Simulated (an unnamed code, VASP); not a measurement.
# Li2Si: VASP beside the unnamed code, part 2 of 3

One calculation is typed for both programs; each brings its own data sets. How far apart do they land? Of the first pair: The structure shown is frame 20 of the unnamed code's trajectory.

VASP 6.6.1 and the unnamed code.

So far: Set-up; the unnamed code: dynamics, LDA.

### Step 3. VASP: single point, LDA, pair 1

Level of this step: LDA; plane waves and PAW (Si, Li_sv) (VASP).

The same cell, functional (in two slightly different forms), mesh and smearing now go to VASP, with its own data sets.

Lines of VASP's logs that name or quote its potential files are left out.

INCAR reads:

```
SYSTEM = Li2Si
PREC = Accurate
ENCUT = 650
EDIFF = 1E-06
NELM = 120
ISMEAR = -1
SIGMA = 0.05
LREAL = .FALSE.
ALGO = Normal
GGA = PW92
NBANDS = 64
LORBIT = 11
LWAVE = .FALSE.
LCHARG = .FALSE.
ISIF = 2
LASPH = .TRUE.
GGA_COMPAT = .FALSE.
KPAR = 4
```

POSCAR reads:

```
Li2Si
1.0
    0.0000000000     -5.0136392861     -6.1324290037
   -4.3419389872     -2.5068196431      6.1324290037
   -4.3419389872      2.5068196431     -6.1324290037
Si Li
8 16
Direct
    0.5609685335      0.9398164746      0.5599913346
    0.5636186501      0.4408278794      0.0620573538
    0.0662765934      0.4430064609      0.5610336725
    0.0691135839      0.9473893357      0.0646244242
    0.4347843844      0.0628136857      0.4404025056
    0.4349619593      0.5609715510      0.9377187851
    0.9293971801      0.5643333609      0.4495864599
    0.9368042861      0.0610038694      0.9428833370
    0.2849900696      0.1915505262      0.2856404261
    0.2896961319      0.6982989700      0.7745708743
    0.7878224697      0.7014284737      0.2973697620
    0.8108746958      0.2204153505      0.7856324113
    0.7169976745      0.7970569032      0.6933101930
    0.6952416404      0.2897180801      0.2086343855
    0.1883186276      0.2906258620      0.7216854609
    0.2051657359      0.8051206650      0.2136955857
    0.8551693536      0.6455576882      0.8512811710
    0.8629648448      0.1452806473      0.3531118926
    0.3597132094      0.1332026577      0.8487229319
    0.3528685218      0.6577852969      0.3625572305
    0.1450628330      0.3667007925      0.1447601024
    0.1540015352      0.8599355367      0.6522425523
    0.6467950664      0.8556226141      0.1370799579
    0.6313256256      0.3446816300      0.6505161406
```

KPOINTS reads:

```
Automatic mesh
0
Gamma
2 2 2
0 0 0
```

PAW data sets: Si and Li_sv (LDA family, release 64).

On the command line:

```console
$ mpirun -np 4 vasp_std
```

Numbers of over 12 decimals in the logs are rounded to 6 here.

Log:

```text
[banner, memory and clock lines left out]
running    4 mpi-ranks, on    1 nodes
 distrk:  each k-point on    1 cores,    4 groups
 distr:  one band on    1 cores,    1 groups

 POSCAR found type information on POSCAR SiLi
 POSCAR found :  2 types and      24 ions
|                                                                             |
|               ----> ADVICE to this user running VASP <----                  |
|                                                                             |
|     You have a (more or less) 'large supercell' and for larger cells it     |
|     might be more efficient to use real-space projection operators.         |
|     Therefore, try LREAL= Auto in the INCAR file.                           |
|     Mind: For very accurate calculation, you might also keep the            |
|     reciprocal projection scheme (i.e. LREAL=.FALSE.).                      |
|                                                                             |

|                                                                             |
|               ----> ADVICE to this user running VASP <----                  |
|                                                                             |
|     You enforced a specific xc type in the INCAR file but a different       |
|     [... a line on the potential file left out ...]
|     I HOPE YOU KNOW WHAT YOU ARE DOING!                                     |
|                                                                             |

 LDA part: xc-table for (Slater(with rela. corr.)+PW92), standard interpolation
 POSCAR, INCAR and KPOINTS ok, starting setup
 FFT: planning ... GRIDC
 FFT: planning ... GRID_SOFT
 FFT: planning ... GRID
 WAVECAR not read
 entering main loop
       N       E                     dE             d eps       ncg     rms          rms(c)
DAV:   1     0.526976206540E+03    0.52698E+03   -0.34829E+04  1024   0.141E+03
DAV:   2     0.119967695497E+02   -0.51498E+03   -0.46677E+03  1040   0.363E+02
DAV:   3    -0.667494728897E+02   -0.78746E+02   -0.77125E+02  1512   0.955E+01
DAV:   4    -0.854698985853E+02   -0.18720E+02   -0.18457E+02  1896   0.481E+01
DAV:   5    -0.880256966130E+02   -0.25558E+01   -0.25544E+01  1488   0.133E+01    0.862E+00
DAV:   6    -0.862884932826E+02    0.17372E+01   -0.32666E+00  1304   0.645E+00    0.482E+00
DAV:   7    -0.860587238439E+02    0.22977E+00   -0.15730E+00  1496   0.329E+00    0.164E+00
DAV:   8    -0.860640565541E+02   -0.53327E-02   -0.39275E-01  1512   0.163E+00    0.865E-01
DAV:   9    -0.860612924156E+02    0.27641E-02   -0.24613E-02  1568   0.411E-01    0.410E-01
DAV:  10    -0.860610694502E+02    0.22297E-03   -0.21728E-03  1720   0.131E-01    0.173E-01
DAV:  11    -0.860610400133E+02    0.29437E-04   -0.50549E-04  1504   0.769E-02    0.253E-02
DAV:  12    -0.860610573426E+02   -0.17329E-04   -0.14312E-04  1512   0.374E-02    0.227E-02
DAV:  13    -0.860610583951E+02   -0.10525E-05   -0.19730E-05  1400   0.185E-02    0.330E-03
DAV:  14    -0.860610584005E+02   -0.53933E-08   -0.51476E-06  1328   0.813E-03
   1 F= -.86061058E+02 E0= -.86030240E+02  d E =-.616370E-01
```

Parts of OUTCAR (step 3):

```text
ion  position               nearest neighbor table
   1  0.561  0.940  0.560-   5 2.26  19 2.52  20 2.55  18 2.64  13 2.65  10 2.75  11 2.78  24 2.86
                            22 2.86  12 2.86
   2  0.564  0.441  0.062-   6 2.29  17 2.62  14 2.63  19 2.67  20 2.69  11 2.74  12 2.82   9 2.85

  LATTYP: Found a trigonal (rhomboedric) cell.
 ALAT       =     7.9210645987
 COS(alpha) =     0.3990610990

 Subroutine GETGRP returns: Found  1 space group operations
 (whereof  1 operations were pure point group operations)

The static configuration has the point symmetry C_1 .

 Found      8 irreducible k-points:

   k-points           NKPTS =      8   k-points in BZ     NKDIM =      8   number of bands    NBANDS=     64

   dimension x,y,z NGX =    70 NGY =   70 NGZ =   70
   dimension x,y,z NGXF=   140 NGYF=  140 NGZF=  140

   ENCUT  =  650.0 eV  47.77 Ry    6.91 a.u.  16.47 16.47 16.47*2*pi/ulx,y,z

   NELECT =      80.0000    total number of electrons

 k-points in reciprocal lattice and weights: Automatic mesh
   0.00000000  0.00000000  0.00000000       0.125
   0.50000000  0.00000000  0.00000000       0.125
   0.00000000  0.00000000  0.50000000       0.125
   0.00000000  0.50000000  0.00000000       0.125
   0.50000000  0.50000000  0.00000000       0.125
   0.00000000  0.50000000  0.50000000       0.125
   0.50000000  0.00000000  0.50000000       0.125
   0.50000000  0.50000000  0.50000000       0.125

 average (electrostatic) potential at core
       1 -87.3946       2 -87.4616       3 -87.4079       4 -87.4283       5 -87.4285
       6 -87.4599       7 -87.4656       8 -87.4310       9 -65.0072      10 -64.9789
      11 -65.0479      12 -65.0830      13 -65.0174      14 -65.0447      15 -65.0276
      16 -65.0395      17 -64.7704      18 -64.8140      19 -64.7993      20 -64.7749
      21 -64.7958      22 -64.8133      23 -64.8060      24 -64.7817

 E-fermi :   3.1702

 k-point     1 :       0.0000    0.0000    0.0000
  band No.  band energies     occupation
    ...
     35       1.9132      2.00000
     36       1.9855      2.00000
     37       2.0046      2.00000
     38       2.3966      2.00000
     39       2.4012      2.00000
     40       4.4099      0.00000
     41       4.4238      0.00000
     42       4.4566      0.00000
     43       4.5764      0.00000
     44       4.6617      0.00000
    ...

 k-point     2 :       0.5000    0.0000    0.0000
  band No.  band energies     occupation
    ...
     36       1.5389      2.00000
     37       1.7138      2.00000
     38       1.8152      2.00000
     39       2.5831      1.99998
     40       2.6019      1.99998
     41       3.3182      0.09870
     42       3.3851      0.02684
     43       4.4557      0.00000
     44       4.4963      0.00000
     45       5.2959      0.00000
    ...

 k-point     3 :       0.0000    0.0000    0.5000
  band No.  band energies     occupation
    ...
     36       1.5635      2.00000
     37       1.7487      2.00000
     38       1.8183      2.00000
     39       2.5778      1.99999
     40       2.6358      1.99995
     41       3.3022      0.13333
     42       3.3427      0.06161
     43       4.4187      0.00000
     44       4.4781      0.00000
     45       5.3238      0.00000
    ...

  Total       -5.1567148     -4.1863679     -6.3584026      0.3380317     -0.3963075      0.1352313
  in kB      -20.6297094    -16.7477856    -25.4371249      1.3523135     -1.5854492      0.5410000
  external PRESSURE =     -20.9382067 kB  Pullay stress =       0.0000000 kB

  energy-cutoff  :      650.00
  volume of cell :      400.49
      direct lattice vectors                 reciprocal lattice vectors
     0.000000000 -5.013639286 -6.132429004     0.000000000 -0.132970608 -0.054355841
    -4.341938987 -2.506819643  6.132429004    -0.115155925 -0.066485304  0.054355841
    -4.341938987  2.506819643 -6.132429004    -0.115155925  0.066485304 -0.054355841

 POSITION                                       TOTAL-FORCE (eV/Angst)
 -----------------------------------------------------------------------------------
     -6.51207     -3.76465     -1.11085         0.028098     -0.157608     -0.189923
     -2.18350     -3.77529     -1.13357         0.027144      0.143965      0.306154
     -4.35948     -0.03641     -1.13023         0.105594      0.065880      0.076124
     -4.39410     -2.55944      4.98966         0.361002      0.229341     -0.039462
     -2.18493     -1.23330     -4.98182         0.110159     -0.018300      0.112299
     -6.50722     -1.23631     -4.97775        -0.051476     -0.144299     -0.116571
     -4.40238     -4.94731     -4.99578         0.131841     -0.168740     -0.051500
     -4.35882     -2.48609    -11.15295         0.002665     -0.115687      0.219310
     -2.07193     -1.19297     -2.32468        -0.311260     -0.138931     -0.073186
     -6.39511     -1.26123     -2.24427        -0.205438     -0.038095     -0.460207
     -4.33672     -4.96276     -2.35340         0.038386     -0.088364      0.015340
     -4.36820     -2.64854     -8.43878         0.013292      0.281859     -0.141702
     -6.47108     -3.85484     -3.76072        -0.188835      0.154749      0.067444
     -2.16382     -3.68895     -3.76628        -0.000371     -0.064352      0.014501
     -4.39539      0.13643     -3.79829         0.082558     -0.264470      0.028078
     -4.42364     -2.51122      2.36871         0.171042      0.056008      0.031133
     -6.49918     -3.77180     -6.50585        -0.069911     -0.010352     -0.033023
     -2.16399     -3.80560     -6.56658        -0.095091      0.122965      0.051920
     -4.26346     -0.00979     -6.59379        -0.385721      0.017256      0.018662
     -4.43027     -2.50924     -0.35348         0.289432     -0.060555     -0.034660
     -2.22073     -1.28366      0.47145         0.039065      0.105986     -0.069179
     -6.56579     -1.29276      0.32926         0.084466      0.194750      0.230399
     -4.31025     -5.04405      0.43999        -0.107571      0.148993     -0.034643
     -4.32109     -2.39857     -5.74707        -0.069072     -0.251999      0.072692
 -----------------------------------------------------------------------------------
    total drift:                                0.000358     -0.000202      0.000380

  FREE ENERGIE OF THE ION-ELECTRON SYSTEM (eV)
  ---------------------------------------------------
  free  energy   TOTEN  =       -86.0610584005 eV

  energy  without entropy=      -85.9994214426  energy(sigma->0) =      -86.03023992

 total charge
# of ion       s       p       d       tot
------------------------------------------
    1        0.789   0.900   0.000   1.689
    2        0.793   0.876   0.000   1.668
    3        0.789   0.898   0.000   1.687
    4        0.792   0.895   0.000   1.687
    5        0.791   0.892   0.000   1.683
    6        0.795   0.873   0.000   1.668
    7        0.792   0.883   0.000   1.674
    8        0.790   0.894   0.000   1.683
    9        2.025   0.069   0.000   2.093
   10        2.025   0.068   0.000   2.094
   11        2.023   0.066   0.000   2.089
   12        2.024   0.066   0.000   2.090
   13        2.024   0.067   0.000   2.090
   14        2.023   0.065   0.000   2.088
   15        2.024   0.067   0.000   2.092
   16        2.024   0.066   0.000   2.090
   17        2.024   0.087   0.000   2.111
   18        2.024   0.086   0.000   2.110
   19        2.026   0.090   0.000   2.116
   20        2.025   0.089   0.000   2.114
   21        2.024   0.085   0.000   2.109
   22        2.026   0.091   0.000   2.117
   23        2.025   0.086   0.000   2.111
   24        2.025   0.089   0.000   2.114
--------------------------------------------------
tot         38.722   8.347   0.000  47.069

[... 3 further parts left out ...]
```

The run ends at a pressure of -2.09 GPa, with forces up to 0.51 eV/Å.

### Step 4. Comparison

Known differences besides the potentials themselves: the cutoff is 420 eV in the unnamed code and 650 eV in VASP; VASP's log shows a relativistic correction to its local exchange, the unnamed code's none. Total energies have different zeros and are not compared.

Forces on 7 of the 24 atoms, those with the largest forces and the largest differences (eV/Å; atoms numbered as in POSCAR):

```csv
atom,"unnamed code x, y, z","VASP x, y, z"
Si2,"0.027, 0.143, 0.306","0.027, 0.144, 0.306"
Si4,"0.359, 0.228, -0.040","0.361, 0.229, -0.039"
Li9,"-0.310, -0.138, -0.073","-0.311, -0.139, -0.073"
Li10,"-0.204, -0.038, -0.458","-0.205, -0.038, -0.460"
Li12,"0.013, 0.281, -0.141","0.013, 0.282, -0.142"
Li19,"-0.383, 0.017, 0.018","-0.386, 0.017, 0.019"
Li22,"0.084, 0.193, 0.230","0.084, 0.195, 0.230"
```

The forces differ by 0.8 meV/Å r.m.s., which is 0.5 % of the r.m.s. force of 0.154 eV/Å (both taken over all components).

### Step 5. The unnamed code: dynamics, LDA

One frame of this run of dynamics is then solved in both programs, so the motion causes no difference.

The structure compared here is frame 40 of the unnamed code's trajectory.

This is the run of step 2 again, met here at its other cell.

### Step 6. VASP: single point, LDA, pair 2

The same cell, functional (in two slightly different forms), mesh and smearing now go to VASP, with its own data sets.

INCAR is that of step 3.

POSCAR reads:

```
Li2Si
1.0
    0.0000000000     -5.0136392861     -6.1324290037
   -4.3419389872     -2.5068196431      6.1324290037
   -4.3419389872      2.5068196431     -6.1324290037
Si Li
8 16
Direct
    0.5615519629      0.9424260083      0.5600462787
    0.5609320115      0.4432168939      0.0645896428
    0.0666853661      0.4400635391      0.5601808248
    0.0800435315      0.9576851948      0.0600723124
    0.4320780259      0.0605058731      0.4410228233
    0.4333267410      0.5640206771      0.9352795248
    0.9272502412      0.5681367003      0.4553516567
    0.9360522381      0.0605452440      0.9467247828
    0.2756632201      0.1859668722      0.2791550482
    0.2884826377      0.6989939118      0.7792940188
    0.7802607658      0.6792331770      0.2978846528
    0.8224681404      0.2369313852      0.8080899782
    0.7235380228      0.8150208089      0.6914114600
    0.6863698055      0.2663653234      0.1871472676
    0.1841283754      0.3051587571      0.7463286114
    0.1923969835      0.8102502945      0.2227082554
    0.8624703405      0.6384622954      0.8422883598
    0.8523002952      0.1604238885      0.3449183114
    0.3639696100      0.1531587961      0.8463994687
    0.3615547580      0.6769438835      0.3511398858
    0.1534973297      0.3812279280      0.1520651484
    0.1543895125      0.8607249602      0.6646958298
    0.6288792728      0.8524145174      0.1489613686
    0.6338289514      0.3423815638      0.6521077675
```

KPOINTS is that of step 3.

On the command line:

```console
$ mpirun -np 4 vasp_std
```

Log:

```text
[banner, memory and clock lines left out]
running    4 mpi-ranks, on    1 nodes
[...]
[... a notice as in an earlier step ...]

 [... a notice as in an earlier step ...]

 LDA part: xc-table for (Slater(with rela. corr.)+PW92), standard interpolation
 POSCAR, INCAR and KPOINTS ok, starting setup
[...]
entering main loop
       N       E                     dE             d eps       ncg     rms          rms(c)
DAV:   1     0.528827104740E+03    0.52883E+03   -0.34822E+04  1024   0.141E+03
DAV:   2     0.128396283026E+02   -0.51599E+03   -0.46774E+03  1056   0.362E+02
DAV:   3    -0.662565925391E+02   -0.79096E+02   -0.77600E+02  1528   0.961E+01
DAV:   4    -0.851510535103E+02   -0.18894E+02   -0.18623E+02  1896   0.483E+01
[...]
DAV:  12    -0.856672094437E+02   -0.19388E-05   -0.33581E-04  1496   0.619E-02    0.329E-02
DAV:  13    -0.856672077733E+02    0.16704E-05   -0.25301E-05  1616   0.174E-02    0.206E-02
DAV:  14    -0.856672072756E+02    0.49771E-06   -0.83012E-06  1344   0.107E-02
   1 F= -.85667207E+02 E0= -.85638557E+02  d E =-.573013E-01
```

Hardware: 4 MPI ranks of Intel Xeon Platinum 8375C at 2.90GHz (Ice Lake), shared host.

OUTCAR, selected parts (step 6):

```text
  Total       -5.0405321     -3.6818857     -5.1046056      0.7264377     -0.4278812      0.4933477
  in kB      -20.1649144    -14.7295777    -20.4212436      2.9061522     -1.7117612      1.9736634
  external PRESSURE =     -18.4385786 kB  Pullay stress =       0.0000000 kB

 POSITION                                       TOTAL-FORCE (eV/Angst)
 -----------------------------------------------------------------------------------
     -6.52364     -3.77398     -1.09876        -0.046953     -0.167967     -0.246511
     -2.20486     -3.76146     -1.11797         0.017020      0.080532      0.452150
     -4.34300     -0.03322     -1.14555         0.127497     -0.136363      0.272333
     -4.41904     -2.65146      5.01369         0.452292      0.512510     -0.265963
     -2.17761     -1.21240     -4.98318        -0.111416     -0.002090      0.326179
     -6.50987     -1.24187     -4.93406        -0.113370     -0.260555     -0.339898
     -4.44392     -4.93163     -4.99465         0.149466     -0.193815     -0.268197
     -4.37351     -2.47154    -11.17471        -0.052157     -0.062302      0.493275
     -2.01953     -1.14847     -2.26195        -0.614043     -0.250828     -0.271806
     -6.41864     -1.24505     -2.26153        -0.174646     -0.123781     -0.418188
     -4.24259     -4.86792     -2.44630        -0.029662     -0.084838      0.236206
     -4.53742     -2.69177     -8.54632         0.195169      0.282045      0.194499
     -6.54084     -3.93742     -3.67902        -0.140525      0.185003     -0.136980
     -1.96912     -3.63980     -3.72331        -0.214670      0.057364      0.030096
[...]
-----------------------------------------------------------------------------------
    total drift:                                0.001378     -0.000815     -0.000401

  FREE ENERGIE OF THE ION-ELECTRON SYSTEM (eV)
  ---------------------------------------------------
  free  energy   TOTEN  =       -85.6672072756 eV

  energy  without entropy=      -85.6099059939  energy(sigma->0) =      -85.63855663

[... 2 parts as in an earlier step ...]

[... 1 further part left out ...]
[key lines of the parts left out:]
E-fermi :   3.1515
```

The run ends at a pressure of -1.84 GPa, with forces up to 0.73 eV/Å.

### Step 7. Differences

Forces on 7 of the 24 atoms, those with the largest forces and the largest differences (eV/Å; atoms numbered as in POSCAR):

| atom | unnamed code x, y, z | VASP x, y, z |
| --- | --- | --- |
| Si2 | 0.017, 0.080, 0.450 | 0.017, 0.081, 0.452 |
| Si4 | 0.450, 0.510, -0.268 | 0.452, 0.513, -0.266 |
| Si8 | -0.052, -0.062, 0.494 | -0.052, -0.062, 0.493 |
| Li9 | -0.611, -0.250, -0.270 | -0.614, -0.251, -0.272 |
| Li10 | -0.174, -0.123, -0.416 | -0.175, -0.124, -0.418 |
| Li15 | 0.301, -0.363, 0.159 | 0.303, -0.365, 0.160 |
| Li20 | 0.311, 0.470, -0.286 | 0.313, 0.471, -0.287 |

The forces differ by 1.2 meV/Å r.m.s., which is 0.5 % of the r.m.s. force of 0.245 eV/Å (both taken over all components).

(Part 2 of 3 ends here.)

[Lines on the potential files, build, host, timing and source positions are cut from VASP's logs without a mark.]

[Logs are printed without paths, hosts, clocks, repeated set-up lines and the standing remarks that a program may print on its own settings, such as how far it seeks lower states.]

[Hosts, paths, dates, database ids (printed as entryN), source tags and the programs' standing remarks are cut or masked in the printed files.]

[VASP runs that did not converge can be left out without a line of their own.]
